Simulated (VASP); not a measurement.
LaP: equation of state with r2SCAN

LaP:

```
La P
1.0
     0.00000    3.03337    3.03337
     3.03337    0.00000    3.03337
     3.03337    3.03337    0.00000
La P
1 1
Direct
  0.00000 0.00000 0.00000
  0.50000 0.50000 0.50000
```

```
Program                : VASP 6.6.1
Task                   : equation of state
Functional             : r2SCAN
Potentials or basis    : VASP PAW PBE potentials, release 64 (La, P)
Cutoff                 : 520 eV
k mesh                 : 8 × 8 × 8
Occupations            : fermi-dirac, width 0.05 eV
Spin                   : no spin polarisation
Ladder                 : gaps
Further INCAR settings : ALGO = Normal; EDIFF = 1e-06
```

```json
{"Equilibrium volume": "27.92 Å³/atom", "Bulk modulus": "76 GPa", "Pressure derivative of the bulk modulus": "3.9 (rough: it moves with the points fitted)"}
```

Energy against volume, from the lowest point:
```csv
volume (Å³/atom),energy (meV/atom)
26.795,11.44
27.353,2.79
27.911,0.00
28.469,2.52
29.027,9.87
```

All runs of the series together: 9.3 min on 1 thread of Intel(R) Xeon(R) Platinum 8259CL CPU @ 2.50GHz (Skylake/Cascade Lake), with other jobs on the host.

Caveat: the PAW data sets were made with another functional, which shifts forces and pressure a little. The run has no spin-orbit coupling, so splittings on La are missing.
